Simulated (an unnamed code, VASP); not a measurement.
# Cross-check of SrCu2SnS4 between VASP and the unnamed code

One calculation is typed for both programs; each brings its own data sets. How far apart do they land? The cell is taken from a series of runs on this material, whose earlier steps may have relaxed, scaled, displaced or heated it; both programs get it as it stands.

Calculated with the unnamed code; plane waves, with VASP 6.6.1 beside it; LDA.

## (1) Starting point

It takes space group P3_121 (No. 152, trigonal). Conventional cell: a = 6.245 Å, b = 6.245 Å, c = 15.349 Å, α = 90.00°, β = 90.00°, γ = 120.00°. Sn has 4 S at 2.42 to 2.43 Å nearest. Nearest to Sr lie 8 S at 3.06 to 3.31 Å. Nearest to Cu lie 4 S at 2.25 to 2.31 Å. S has 2 Cu at 2.25 to 2.31 Å and 1 Sn at 2.42 Å and 2 Sr at 3.08 to 3.31 Å nearest. S has 2 Cu at 2.26 to 2.30 Å and 1 Sn at 2.43 Å and 2 Sr at 3.06 to 3.18 Å nearest. Farther neighbours and most contacts between anions are not listed.

## (2) the unnamed code: single point, LDA

The unnamed code runs on its PAW soft_1 files.

With cell and atoms fixed, the geometry can't cause a difference; cores, projectors, grids and the points listed under the comparison can.

Contents of input.yaml:

```yaml
crystal:
  lattice:
    - [6.2453255886, 0.0, 0.0]
    - [-3.1226627943, 5.4086106147, 0.0]
    - [0.0, 0.0, 15.3488368018]
  atoms:
    - { symbol: Sn, position: [0.0, 0.7028743704, 0.6666666667] }
    - { symbol: Sn, position: [0.2971256296, 0.2971256296, 0.0] }
    - { symbol: Sn, position: [0.7028743704, 0.0, 0.3333333333] }
    - { symbol: Sr, position: [0.4378799169, 0.4378799169, 0.5] }
    - { symbol: Sr, position: [0.0, 0.5621200831, 0.1666666667] }
    - { symbol: Sr, position: [0.5621200831, 0.0, 0.8333333333] }
    - { symbol: Cu, position: [0.0711398107, 0.6337846184, 0.4123465482] }
    - { symbol: Cu, position: [0.9288601893, 0.5626448076, 0.9209867851] }
    - { symbol: Cu, position: [0.6337846184, 0.0711398107, 0.5876534518] }
    - { symbol: Cu, position: [0.3662153816, 0.4373551924, 0.7456798816] }
    - { symbol: Cu, position: [0.5626448076, 0.9288601893, 0.0790132149] }
    - { symbol: Cu, position: [0.4373551924, 0.3662153816, 0.2543201184] }
    - { symbol: S, position: [0.5635852954, 0.5194947842, 0.8786521978] }
    - { symbol: S, position: [0.5194947842, 0.5635852954, 0.1213478022] }
    - { symbol: S, position: [0.4364147046, 0.9559094888, 0.4546811356] }
    - { symbol: S, position: [0.0440905112, 0.4805052158, 0.7880144689] }
    - { symbol: S, position: [0.4805052158, 0.0440905112, 0.2119855311] }
    - { symbol: S, position: [0.9559094888, 0.4364147046, 0.5453188644] }
    - { symbol: S, position: [0.6452147471, 0.7644512755, 0.6621189996] }
    - { symbol: S, position: [0.2355487245, 0.8807634716, 0.9954523329] }
    - { symbol: S, position: [0.1192365284, 0.3547852529, 0.3287856663] }
    - { symbol: S, position: [0.3547852529, 0.1192365284, 0.6712143337] }
    - { symbol: S, position: [0.8807634716, 0.2355487245, 0.0045476671] }
    - { symbol: S, position: [0.7644512755, 0.6452147471, 0.3378810004] }
kpoints:
  mp_grid: { grid: [4, 4, 2] }
  band_path:
    path:
      - [[0.0, 0.0, 0.0], [0.5, 0.0, 0.0], [0.33333333, 0.33333333, 0.0], [0.0, 0.0, 0.0], [0.0, 0.0, 0.5], [0.5, 0.0, 0.5], [0.33333333, 0.33333333, 0.5], [0.0, 0.0, 0.5]]
      - [[0.5, 0.0, 0.5], [0.5, 0.0, 0.0]]
      - [[0.33333333, 0.33333333, 0.0], [0.33333333, 0.33333333, 0.5]]
    npoints: 4
scf:
  occupations: { method: fixed }
  n_extra_bands: 28
hamiltonian:
  xc: lda
  pseudopotentials: { kind: paw, paw: { folder: soft_1 }, xc_functional: pbe }
output:
  optics:
    e_range: [0, 6]
    de: 0.025
    sigma: 0.1
    nscf_kmesh: { grid: [6, 6, 2] }
    kdotp_interpolation: "on"
    bands: { spectra_wanted_up_to: 6 }
  write_bands: true
```

Launch:

```sh
> dft run input.yaml --threads 8 --pin off --max-ram 24576MiB --backend cpu --events-out ev --progress --plain --runs-dir out
```

Numbers of over 12 decimals in the logs are rounded to 6 here.

What it wrote:

```text
scf.n_extra_bands = 28 over 129 filled bands (N_el = 258.0): the run solves 157 bands
Engine: dft, aarch64-unknown-linux-gnu
Pseudopotentials: kind: paw
Pseudopotential: Sn, paw, valence charge 14, recommended cutoff 420 eV (normal), soft_1/Sn.paw
Pseudopotential: Sr, paw, valence charge 10, recommended cutoff 420 eV (normal), soft_1/Sr.paw
Pseudopotential: Cu, paw, valence charge 19, recommended cutoff 420 eV (normal), soft_1/Cu.paw
Pseudopotential: S, paw, valence charge 6, recommended cutoff 420 eV (normal), soft_1/S.paw
Functional definition: SPW92
  exchange = slater_x
  correlation = pw_c
Crystal: 24 atoms, lattice volume = 518.461 Å³
Basis set: ecut = 420 eV, 10167 PW (Γ)
Bands: 157, of which v1, the nominal top of the filled ones, is band 129 counted from 1 (128 counted from 0)
Symmetry: 6 space group operations
Space group: P3121 (ITA 152), of the structure as read, at distance tolerance 8.0e-5 Å
k-points: 8 of 32 (time reversal used)
Non-local potential: Sn, projectors of the file, l = 0: 2, l = 1: 2, l = 2: 2, l = 3: 1
Non-local potential: Sr, projectors of the file, l = 0: 3, l = 1: 2, l = 2: 2
Non-local potential: Cu, projectors of the file, l = 0: 3, l = 1: 2, l = 2: 3, l = 3: 1
Non-local potential: S, projectors of the file, l = 0: 2, l = 1: 2, l = 2: 1
PAW form: soft (Blöchl's): semilocal exchange-correlation on the pseudo side does not see the compensation charge
PAW frozen core: Sn, regenerated for the run's functional, and the local potential with it (the file was generated under x = pbe(κ = 0.804, μ = 0.219515), c = pbe(β = 0.066725))
PAW frozen core: Sr, regenerated for the run's functional, and the local potential with it (the file was generated under x = pbe(κ = 0.804, μ = 0.219515), c = pbe(β = 0.066725))
PAW frozen core: Cu, regenerated for the run's functional, and the local potential with it (the file was generated under x = pbe(κ = 0.804, μ = 0.219515), c = pbe(β = 0.066725))
PAW frozen core: S, regenerated for the run's functional, and the local potential with it (the file was generated under x = pbe(κ = 0.804, μ = 0.219515), c = pbe(β = 0.066725))
PAW one-centre angular grid: Sn, 590 points (default); XC on 64 Gauss nodes
PAW one-centre angular grid: Sr, 110 points (default); XC on 64 Gauss nodes
PAW one-centre angular grid: Cu, 590 points (default); XC on 64 Gauss nodes
PAW one-centre angular grid: S, 110 points (default); XC on 64 Gauss nodes
Initial density: superposition of atomic densities (chi_scale 0.1, normalization cell, long waves kept (reshape's long-wave potential 0.01 eV rms))
Initial wavefunctions: pseudopotential atomic-orbital guess
Functional: x = slater, c = lda
SCF iter   1: F=—  HF=-77766.371741 eV  |F-HF|=—  |Δ(HF+E_count)|=         —  Δρ=8.05e-2  dr2=2.91e1  ethr=3.10e-3  ⟨swp⟩=6.0  Hψ=4834  notcnv=0  defer=203
preconditioner: auto → Resta (q_TF=auto, 2.429 Å⁻¹)  ε∞=5.2  [insulator: Δε(μ)=0.000 eV  Ē_g=11.401 eV  n_scr=136 (ndim 8)  ℏωp=23.3 eV  f_vac=0.024  ε∞_Penn≈5.2]
SCF iter   2: F=—  HF=-77765.807750 eV  |F-HF|=—  |Δ(HF+E_count)|=   5.64e-1  Δρ=6.98e-2  dr2=1.78e1  ethr=3.10e-3  ⟨swp⟩=3.9  Hψ=2877  notcnv=0  defer=203
SCF iter   3: F=—  HF=-77761.243400 eV  |F-HF|=—  |Δ(HF+E_count)|=    4.56e0  Δρ=2.12e-2  dr2=3.24e0  ethr=3.10e-3  ⟨swp⟩=2.0  Hψ=2525  notcnv=0  defer=179
SCF iter   4: F=—  HF=-77760.269713 eV  |F-HF|=—  |Δ(HF+E_count)|=   9.74e-1  Δρ=7.45e-3  dr2=5.10e-1  ethr=1.26e-3  ⟨swp⟩=2.8  Hψ=1507  notcnv=0  defer=203
SCF iter   5: F=—  HF=-77760.118824 eV  |F-HF|=—  |Δ(HF+E_count)|=   1.51e-1  Δρ=2.36e-3  dr2=3.12e-2  ethr=1.98e-4  ⟨swp⟩=3.0  Hψ=1811  notcnv=0  defer=207
SCF iter   6: F=—  HF=-77760.116710 eV  |F-HF|=—  |Δ(HF+E_count)|=   2.11e-3  Δρ=7.17e-4  dr2=4.18e-3  ethr=1.21e-5  ⟨swp⟩=2.9  Hψ=1950  notcnv=0  defer=207
SCF iter   7: F=—  HF=-77760.116456 eV  |F-HF|=—  |Δ(HF+E_count)|=   2.54e-4  Δρ=1.80e-4  dr2=3.23e-4  ethr=1.62e-6  ⟨swp⟩=2.0  Hψ=1939  notcnv=0  defer=207
SCF iter   8: F=—  HF=-77760.116601 eV  |F-HF|=—  |Δ(HF+E_count)|=   1.46e-4  Δρ=2.18e-4  dr2=2.09e-4  ethr=1.25e-7  ⟨swp⟩=2.0  Hψ=1897  notcnv=0  defer=207
SCF iter   9: F=—  HF=-77760.116582 eV  |F-HF|=—  |Δ(HF+E_count)|=   1.95e-5  Δρ=5.60e-5  dr2=1.75e-5  ethr=8.10e-8  ⟨swp⟩=2.1  Hψ=1422  notcnv=0  defer=206
SCF iter  10: F=—  HF=-77760.116581 eV  |F-HF|=—  |Δ(HF+E_count)|=   8.75e-7  Δρ=1.39e-5  dr2=8.52e-7  ethr=6.77e-9  ⟨swp⟩=2.0  Hψ=1775  notcnv=0  defer=202
SCF iter  11: F=—  HF=-77760.116581 eV  |F-HF|=—  |Δ(HF+E_count)|=   2.08e-8  Δρ=5.11e-6  dr2=1.44e-7  ethr=3.30e-10  ⟨swp⟩=2.0  Hψ=1695  notcnv=0  defer=202
SCF iter  12: F=—  HF=-77760.116581 eV  |F-HF|=—  |Δ(HF+E_count)|=   1.48e-9  Δρ=2.28e-6  dr2=2.42e-8  ethr=5.58e-11  ⟨swp⟩=2.0  Hψ=1692  notcnv=0  defer=202
[...]
SCF 1 converged in 16 iterations: F = -77760.116581 eV  dr2 = 6.85e-12
  greatest PAW one-centre occupation: 1.000 electrons in one spin orbital (limit 2), on the Cu atom at site 10 (counted from 0), in its partial waves of l = 0
NSCF: frozen V_eff on 39 k-points
NSCF: frozen V_eff on 14 k-points
output.optics: what the bands over the 195 summed would add to eps1, eps2 and the energy-loss function is held between a lower and an upper bound (11 Lanczos steps). eps1, eps2 and their loss function (loss_summed_bands) are given on every row as the summed bands alone make them. Along an axis, on a row where the two bounds hold the loss function to about 1 % of the greater of itself and 0.5 % of |1/eps|, its cell (loss_completed) is given, with the completed eps1 and eps2 that it is formed of (a cell that is left empty reads nan in the table and null in the record). The two bounds hold it so along every axis on all 241 rows up to 6.000 eV. [rest of the remark cut]
SCF converged after 16 iterations
Free energy (F): -77760.116581 eV
Harris-Foulkes:  -77760.116581 eV  (|F-HF|=2.91e-11)
Internal energy: -77760.116581 eV  (E = F + TS)
E sigma→0 (E₀):  -77760.116581 eV
Fermi energy:    7.980148 eV
--- Per-component energies (eV) ---
  E_band       = -3665.987131
  E_kinetic    = 4058.127612
  E_local      = -46690.677789  (includes V_loc(G=0)·N_el)
  E_nonlocal   = 6976.941808
  E_hartree    = 19977.183978
  E_xc         = -2367.569348
  E_vxc        = -2241.814145  (∫ρ·V_xc dr)
  E_paw        = -37870.734817  (= ΣΔE_a)
  E_vpaw       = -5722.939036  (= ΣTr[D̂ρ^β])
  E_aug_tail   = 0.006143  (compensation charges beyond the density's cutoff)
  E_ewald      = -21850.087583
  E_core_change = 6.693415  (= ΣΔE_core)
  E_smearing   = -0.000000  (= −TS)
  E_closure    = -0.000000  (closes the sum)
  Σ components = -77760.116581   (vs F -77760.116581, Δ=0.00e0)
--- Band table (eV; the first three rows and the last of 8) ---
  k-point 0: bands = [... 125 lower, 7.5832, 7.7443, 7.9801, 7.9801, 8.3533, 9.3428, 9.3428, 9.7517, ... 24 higher]
  k-point 1: bands = [... 125 lower, 7.8179, 7.8179, 7.8339, 7.9097, 8.9317, 8.9317, 9.4161, 9.6362, ... 24 higher]
  k-point 2: bands = [... 125 lower, 7.4374, 7.4704, 7.6101, 7.7548, 9.1618, 9.2482, 9.3237, 10.1011, ... 24 higher]
  k-point 7: bands = [... 125 lower, 7.2702, 7.3587, 7.5084, 7.5746, 9.1001, 9.1776, 9.4304, 10.2298, ... 24 higher]
```

Elapsed: 13 min, on 8 threads of Arm Neoverse V2, shared host; peak memory 5.6 GiB.

(Part 1 of 2 ends here.)

[Lines on the potential files, build, host, timing and source positions are cut from VASP's logs without a mark.]

[Logs are printed without paths, hosts, clocks, repeated set-up lines and the standing remarks that a program may print on its own settings, such as how far it seeks lower states.]

[Hosts, paths, dates, database ids (printed as entryN), source tags and the programs' standing remarks are cut or masked in the printed files.]

[VASP runs that did not converge can be left out without a line of their own.]
